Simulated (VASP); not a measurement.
# AlOs (Pm-3m) in VASP: single point with PBEsol

Aim: the single point of AlOs with PBEsol.

Program: VASP 6.6.1. These are calculated values, not measurements. Logs are shortened: lines on timing, memory, paths and dates and some standing lists are left out, and cuts for length are marked.

### 1 The cell of the first run

Symmetry: Pm-3m, No. 221, cubic system. The conventional cell has a = 2.998 Å, b = 2.998 Å, c = 2.998 Å, α = 90.00°, β = 90.00°, γ = 90.00°. Within 3.4 Å of Al (site symmetry m-3m) lie 8 Os at 2.60 Å and 6 Al at 3.00 Å. Within 3.4 Å of Os (site symmetry m-3m) lie 8 Al at 2.60 Å and 6 Os at 3.00 Å.

### 2 Single point, PBEsol

The input, INCAR:

```
SYSTEM = AlOs
  ALGO = Normal
  EDIFF = 1E-6
  ENCUT = 600
  GGA = PS
  GGA_COMPAT = .False.
  ISIF = 2
  ISMEAR = 1
  LASPH = .True.
  LCHARG = .False.
  LREAL = .False.
  LWAVE = .False.
  NBANDS = 12
  NELM = 120
  PREC = Accurate
  SIGMA = 0.05
```

The input, KPOINTS:

```
k-points
0
Gamma
  14 14 14
  0 0 0
```

The input, POSCAR:

```
AlOs
1.0
    2.9979120000      0.0000000000      0.0000000000
    0.0000000000      2.9979120000      0.0000000000
    0.0000000000      0.0000000000      2.9979120000
Al Os
1 1
Direct
    0.0000000000      0.0000000000      0.0000000000
    0.5000000000      0.5000000000      0.5000000000
```

Potentials or basis: VASP PAW PBE potentials, release 64 (Al, Os).

Run with:

```
> cat potpaw_PBE.64/Al/POTCAR potpaw_PBE.64/Os/POTCAR > POTCAR
> mpirun -np 1 vasp_std > vasp.out
```

OUTCAR:

```text
SYSTEM = AlOs
   EDIFF = 1E-6
   ENCUT = 600
   GGA = PS
   ISIF = 2
   ISMEAR = 1
   LASPH = .True.
   LREAL = .False.
   NELM = 120
   PREC = Accurate

 ion  position               nearest neighbor table
   1  0.000  0.000  0.000-   2 2.60   2 2.60   2 2.60   2 2.60   2 2.60   2 2.60   2 2.60   2 2.60

   2  0.500  0.500  0.500-   1 2.60   1 2.60   1 2.60   1 2.60   1 2.60   1 2.60   1 2.60   1 2.60

  LATTYP: Found a simple cubic cell.
 ALAT       =     2.9979120000

  Lattice vectors:

 A1 = (   2.9979120000,   0.0000000000,   0.0000000000)
 A2 = (   0.0000000000,   2.9979120000,   0.0000000000)
 A3 = (   0.0000000000,   0.0000000000,   2.9979120000)

Analysis of symmetry for initial positions (statically):
=====================================================================
 Subroutine PRICEL returns:
 Original cell was already a primitive cell.

 Routine SETGRP: Setting up the symmetry group for a
 simple cubic supercell.

 Subroutine GETGRP returns: Found 48 space group operations
 (whereof 48 operations were pure point group operations)
 out of a pool of 48 trial point group operations.

The static configuration has the point symmetry O_h .

Analysis of symmetry for dynamics (positions and initial velocities):
=====================================================================
 Subroutine PRICEL returns:
 Original cell was already a primitive cell.

 Routine SETGRP: Setting up the symmetry group for a
 simple cubic supercell.

 Subroutine GETGRP returns: Found 48 space group operations
 (whereof 48 operations were pure point group operations)
 out of a pool of 48 trial point group operations.

The dynamic configuration has the point symmetry O_h .

 Subroutine INISYM returns: Found 48 space group operations
 (whereof 48 operations are pure point group operations),
 and found     1 'primitive' translations

----------------------------------------------------------------------------------------

                                     Primitive cell

  volume of cell :      26.9437

  direct lattice vectors                    reciprocal lattice vectors
     2.997912000  0.000000000  0.000000000     0.333565495  0.000000000  0.000000000
     0.000000000  2.997912000  0.000000000     0.000000000  0.333565495  0.000000000
     0.000000000  0.000000000  2.997912000     0.000000000  0.000000000  0.333565495

  length of vectors
     2.997912000  2.997912000  2.997912000     0.333565495  0.333565495  0.333565495

  position of ions in fractional coordinates (direct lattice)
     0.000000000  0.000000000  0.000000000
     0.500000000  0.500000000  0.500000000

  ion indices of the primitive-cell ions
   primitive index   ion index
                 1           1
                 2           2

----------------------------------------------------------------------------------------

 KPOINTS: k-points

Automatic generation of k-mesh.
 Grid dimensions read from file:
 generate k-points for:   14   14   14

 Generating k-lattice:

  Cartesian coordinates                     Fractional coordinates (reciprocal lattice)
     0.023826107  0.000000000  0.000000000     0.071428571  0.000000000  0.000000000
     0.000000000  0.023826107  0.000000000     0.000000000  0.071428571  0.000000000
     0.000000000  0.000000000  0.023826107     0.000000000  0.000000000  0.071428571

  Length of vectors
     0.023826107  0.023826107  0.023826107

  Shift w.r.t. Gamma in fractional coordinates (k-lattice)
     0.000000000  0.000000000  0.000000000

 Subroutine IBZKPT returns following result:
 ===========================================

 Found    120 irreducible k-points:

 Following reciprocal coordinates:
            Coordinates               Weight
  0.000000  0.000000  0.000000      1.000000
  0.071429  0.000000  0.000000      6.000000
  0.142857  0.000000  0.000000      6.000000
  0.214286  0.000000  0.000000      6.000000
  0.285714  0.000000  0.000000      6.000000
  0.357143  0.000000  0.000000      6.000000
[... 16 lines left out ...]
  0.285714  0.214286  0.000000     24.000000
  0.357143  0.214286  0.000000     24.000000
 [... further k-points ...]
   k-points           NKPTS =    120   k-points in BZ     NKDIM =    120   number of bands    NBANDS=     12
   number of dos      NEDOS =    301   number of ions     NIONS =      2
   total plane-waves  NPLWV =  13824
   dimension x,y,z NGX =    24 NGY =   24 NGZ =   24
   dimension x,y,z NGXF=    48 NGYF=   48 NGZF=   48
   ions per type =               1   1
   NGX,Y,Z   is equivalent  to a cutoff of  13.31, 13.31, 13.31 a.u.
   NGXF,Y,Z  is equivalent  to a cutoff of  26.62, 26.62, 26.62 a.u.
 SYSTEM =  AlOs
   PREC   = accura    normal or accurate (medium, high low for compatibility)
   ISTART =      0    job   : 0-new  1-cont  2-samecut
   ICHARG =      2    charge: 1-file 2-atom 10-const
   ISPIN  =      1    spin polarized calculation?
   LNONCOLLINEAR =      F non collinear calculations
   LSORBIT =      F    spin-orbit coupling
   LASPH  =      T    aspherical Exc in radial PAW
   ENCUT  =  600.0 eV  44.10 Ry    6.64 a.u.   5.99  5.99  5.99*2*pi/ulx,y,z
   NELM   =    120;   NELMIN=  2; NELMDL= -5     # of ELM steps
   EDIFF  = 0.1E-05   stopping-criterion for ELM
   LREAL  =      F    real-space projection
   EDIFFG = 0.1E-04   stopping-criterion for IOM
   NSW    =      0    number of steps for IOM
   IBRION =     -1    ionic relax: 0-MD 1-quasi-New 2-CG
   NFREE  =      0    steps in history (QN), initial steepest desc. (CG)
   ISIF   =      2    stress and relaxation
   ISYM   =      2    0-nonsym 1-usesym 2-fastsym
   POTIM  = 0.5000    time-step for ionic-motion
   TEBEG  =    0.0;   TEEND  =   0.0 temperature during run
   PSTRESS=    0.0 pullay stress
   NELECT =      11.0000    total number of electrons
   NUPDOWN=      -1.0000    fix difference up-down
   EMIN   =  10.00;   EMAX   =-10.00  energy-range for DOS
   EFERMI =   0.00;   METHOD = LEGACY
   ISMEAR =     1;   SIGMA  =   0.05  broadening in eV -4-tet -1-fermi 0-gaus
   EFERMI_NEDOS =   21; number of points for ismear=-14 and -15
   IALGO  =     38    algorithm
   IMIX   =      4    mixing-type and parameters
     AMIX     =   0.40;   BMIX     =  1.00
     AMIX_MAG =   1.60;   BMIX_MAG =  1.00
  volume/ion in A,a.u.               =      13.47        90.91
  Fermi-wavevector in a.u.,A,eV,Ry     =   1.214470  2.295016 20.067746  1.474938
  Thomas-Fermi vector in A             =   2.349889
   LORBIT       =      0    0 simple, 1 ext, 2 COOP (PROOUT), +10 PAW based schemes
   GGA     = PS    functional components
   LHFCALC =     F    Hartree Fock is set to
   AEXX    =    0.0000 exact exchange contribution
   IVDW    =     0    specifies the selected vdW correction
   LEPSILON=     F    determine dielectric tensor
   LRPA    =     F    only Hartree local field effects (RPA)
 non-spin polarized calculation
 Methfessel and Paxton  Order N= 1 SIGMA  =   0.05
  energy-cutoff  :      600.00
  volume of cell :       26.94
 maximum number of plane-waves:       920
 NGX is ok and might be reduce to    24
   NGX = 11   NGY = 11   NGZ = 11

 number of electron      11.0000001 magnetization

 Free energy of the ion-electron system (eV)
  ---------------------------------------------------
  ext. energy  EPLUGINS =         0.00000000
  ---------------------------------------------------
  free energy    TOTEN  =       -17.08337151 eV

  energy without entropy =      -17.08384298  energy(sigma->0) =      -17.08352867

 E-fermi :   8.8801     XC(G=0): -12.7149

 val. band max:        8.8612808302   @ k =   0.0714   0.0714   0.0714
 cond. band min:       8.9085698515   @ k =   0.3571   0.1429   0.0714
 fundamental gap:      0.0472890213
 Fermi energy:         8.8801418816

 k-point     1 :       0.0000    0.0000    0.0000
  band No.  band energies     occupation
      1      -2.0436      2.00000
      2       4.7030      2.00000
      3       4.7030      2.00000
      4       9.3026     -0.00000
      5       9.3026     -0.00000
      6       9.3026     -0.00000
      7      14.5071      0.00000
      8      14.5071      0.00000
      9      14.5071      0.00000
     10      20.4370      0.00000
     11      20.4370      0.00000
     12      22.0995      0.00000

 k-point     2 :       0.0714    0.0000    0.0000
  band No.  band energies     occupation
      1      -1.9387      2.00000
      2       4.7413      2.00000
      3       4.7440      2.00000
      4       9.1315     -0.00000
      5       9.1315     -0.00000
      6       9.3186     -0.00000
      7      14.0454      0.00000
      8      14.7475      0.00000
      9      14.7475      0.00000
     10      20.1135      0.00000
     11      20.7211      0.00000
     12      22.5060      0.00000

 k-point     3 :       0.1429    0.0000    0.0000
  band No.  band energies     occupation
      1      -1.6293      2.00000
      2       4.8340      2.00000
      3       4.8516      2.00000
      4       8.7117      2.00002
      5       8.7117      2.00002
      6       9.3639     -0.00000
      7      13.0618      0.00000
      8      15.3750      0.00000
      9      15.3750      0.00000
     10      19.3165      0.00000
     11      21.0880      0.00000
     12      23.8207      0.00000

 k-point     4 :       0.2143    0.0000    0.0000
  band No.  band energies     occupation
      1      -1.1315      2.00000
      2       4.8678      2.00000
      3       5.0189      2.00000
      4       8.2074      2.00000
      5       8.2074      2.00000
      6       9.4305     -0.00000
      7      12.1016      0.00000
      8      16.2241      0.00000
      9      16.2241      0.00000
     10      18.3434      0.00000
     11      21.3328      0.00000
     12      25.7111      0.00000

 k-point     5 :       0.2857    0.0000    0.0000
  band No.  band energies     occupation
      1      -0.4715      2.00000
      2       4.6851      2.00000
      3       5.2175      2.00000
      4       7.7363      2.00000
      5       7.7363      2.00000
      6       9.5060     -0.00000
      7      11.4839      0.00000
      8      17.1739      0.00000
      9      17.1739      0.00000
     10      17.4070      0.00000
     11      21.5259      0.00000
     12      24.9863      0.00000
[... 228 lines left out ...]
      1       2.1252      2.00000
      2       2.8410      2.00000
      3       5.8525      2.00000
      4       6.9522      2.00000
      5       7.1428      2.00000
      6       9.1490     -0.00000
      7      11.4812      0.00000
      8      16.4994      0.00000
      9      17.4189      0.00000
     10      20.3267      0.00000
     11      20.5665      0.00000
     12      21.5365      0.00000

 k-point    22 :       0.2143    0.2143    0.0000
  band No.  band energies     occupation
      1      -0.2678      2.00000
      2       4.9907      2.00000
      3       5.4277      2.00000
      4       7.1109      2.00000
      5       8.2178      2.00000
      6       8.5759      2.00000
      7      12.9305      0.00000
      8      13.9288      0.00000
      9      17.8774      0.00000
     10      18.5678      0.00000
     11      23.3270      0.00000
     12      23.9994      0.00000

 k-point    23 :       0.2857    0.2143    0.0000
  band No.  band energies     occupation
      1       0.3466      2.00000
      2       4.7394      2.00000
      3       5.6484      2.00000
      4       6.9240      2.00000
      5       7.8890      2.00000
      6       8.5473      2.00000
      7      12.2840      0.00000
      8      14.3412      0.00000
      9      18.1359      0.00000
     10      18.7758      0.00000
     11      22.7589      0.00000
     12      23.8757      0.00000

 k-point    24 :       0.3571    0.2143    0.0000
  band No.  band energies     occupation
      1       1.0700      2.00000
      2       4.1913      2.00000
      3       5.8625      2.00000
      4       6.9341      2.00000
      5       7.5476      2.00000
      6       8.6159      2.00000
      7      11.7458      0.00000
      8      14.9902      0.00000
      9      17.6157      0.00000
     10      19.6490      0.00000
     11      21.4686      0.00000
     12      22.9908      0.00000

 [... further k-points ...]

------------------------ aborting loop because EDIFF is reached ----------------------------------------

  FORCE on cell =-STRESS in cart. coord.  units (eV):
  Direction    XX          YY          ZZ          XY          YZ          ZX
  --------------------------------------------------------------------------------------
  -------------------------------------------------------------------------------------
  Total       -0.1417827     -0.1417827     -0.1417827     -0.0000000     -0.0000000     -0.0000000
  in kB       -8.4309600     -8.4309600     -8.4309600     -0.0000000     -0.0000000     -0.0000000
  external PRESSURE =      -8.4309600 kB  Pullay stress =       0.0000000 kB

 VOLUME and BASIS-vectors are now :
 -----------------------------------------------------------------------------
  energy-cutoff  :      600.00
  volume of cell :       26.94
      direct lattice vectors                 reciprocal lattice vectors
     2.997912000  0.000000000  0.000000000     0.333565495  0.000000000  0.000000000
     0.000000000  2.997912000  0.000000000     0.000000000  0.333565495  0.000000000
     0.000000000  0.000000000  2.997912000     0.000000000  0.000000000  0.333565495

 POSITION                                       TOTAL-FORCE (eV/Angst)
 -----------------------------------------------------------------------------------
      0.00000      0.00000      0.00000         0.000000      0.000000      0.000000
      1.49896      1.49896      1.49896         0.000000      0.000000      0.000000
 -----------------------------------------------------------------------------------
    total drift:                                0.000000     -0.000000     -0.000000

  FREE ENERGIE OF THE ION-ELECTRON SYSTEM (eV)
  ---------------------------------------------------
  free  energy   TOTEN  =       -17.0833715113 eV

  energy  without entropy=      -17.0838429806  energy(sigma->0) =      -17.08352867
```

Run time: 17 s. Hardware: 1 thread of Intel Xeon 8481C, shared host; peak memory 0.18 GiB.

Results:

| Property | Result |
| --- | --- |
| Free energy | -17.0834 eV |
| Pressure | -0.8 GPa |
| Band gap on the k mesh | zero (an odd number of electrons rules out a gap without spin polarisation) |

Levels at points of the mesh, in eV from the Fermi level:
```csv
k point,band 3,band 4,band 5,band 6,band 7,band 8,band 9,band 10
"(0.00, 0.00, 0.00)",-4.18,0.42,0.42,0.42,5.63,5.63,5.63,11.56
"(0.50, 0.00, 0.00)",-3.28,-1.83,-1.83,0.76,2.60,7.09,10.55,10.55
"(0.50, 0.50, 0.00)",-1.85,-1.85,-1.30,-1.30,2.19,4.43,7.32,10.26
"(0.50, 0.50, 0.50)",-5.23,2.26,2.32,2.32,3.52,3.52,3.52,8.61
```

Caveat: the PAW data sets were made with another functional, which shifts forces and pressure a little; spin-orbit coupling is left out, which moves the levels of the heavy elements.

The gap in the log of VASP goes by the Fermi energy; the results here count the filled bands.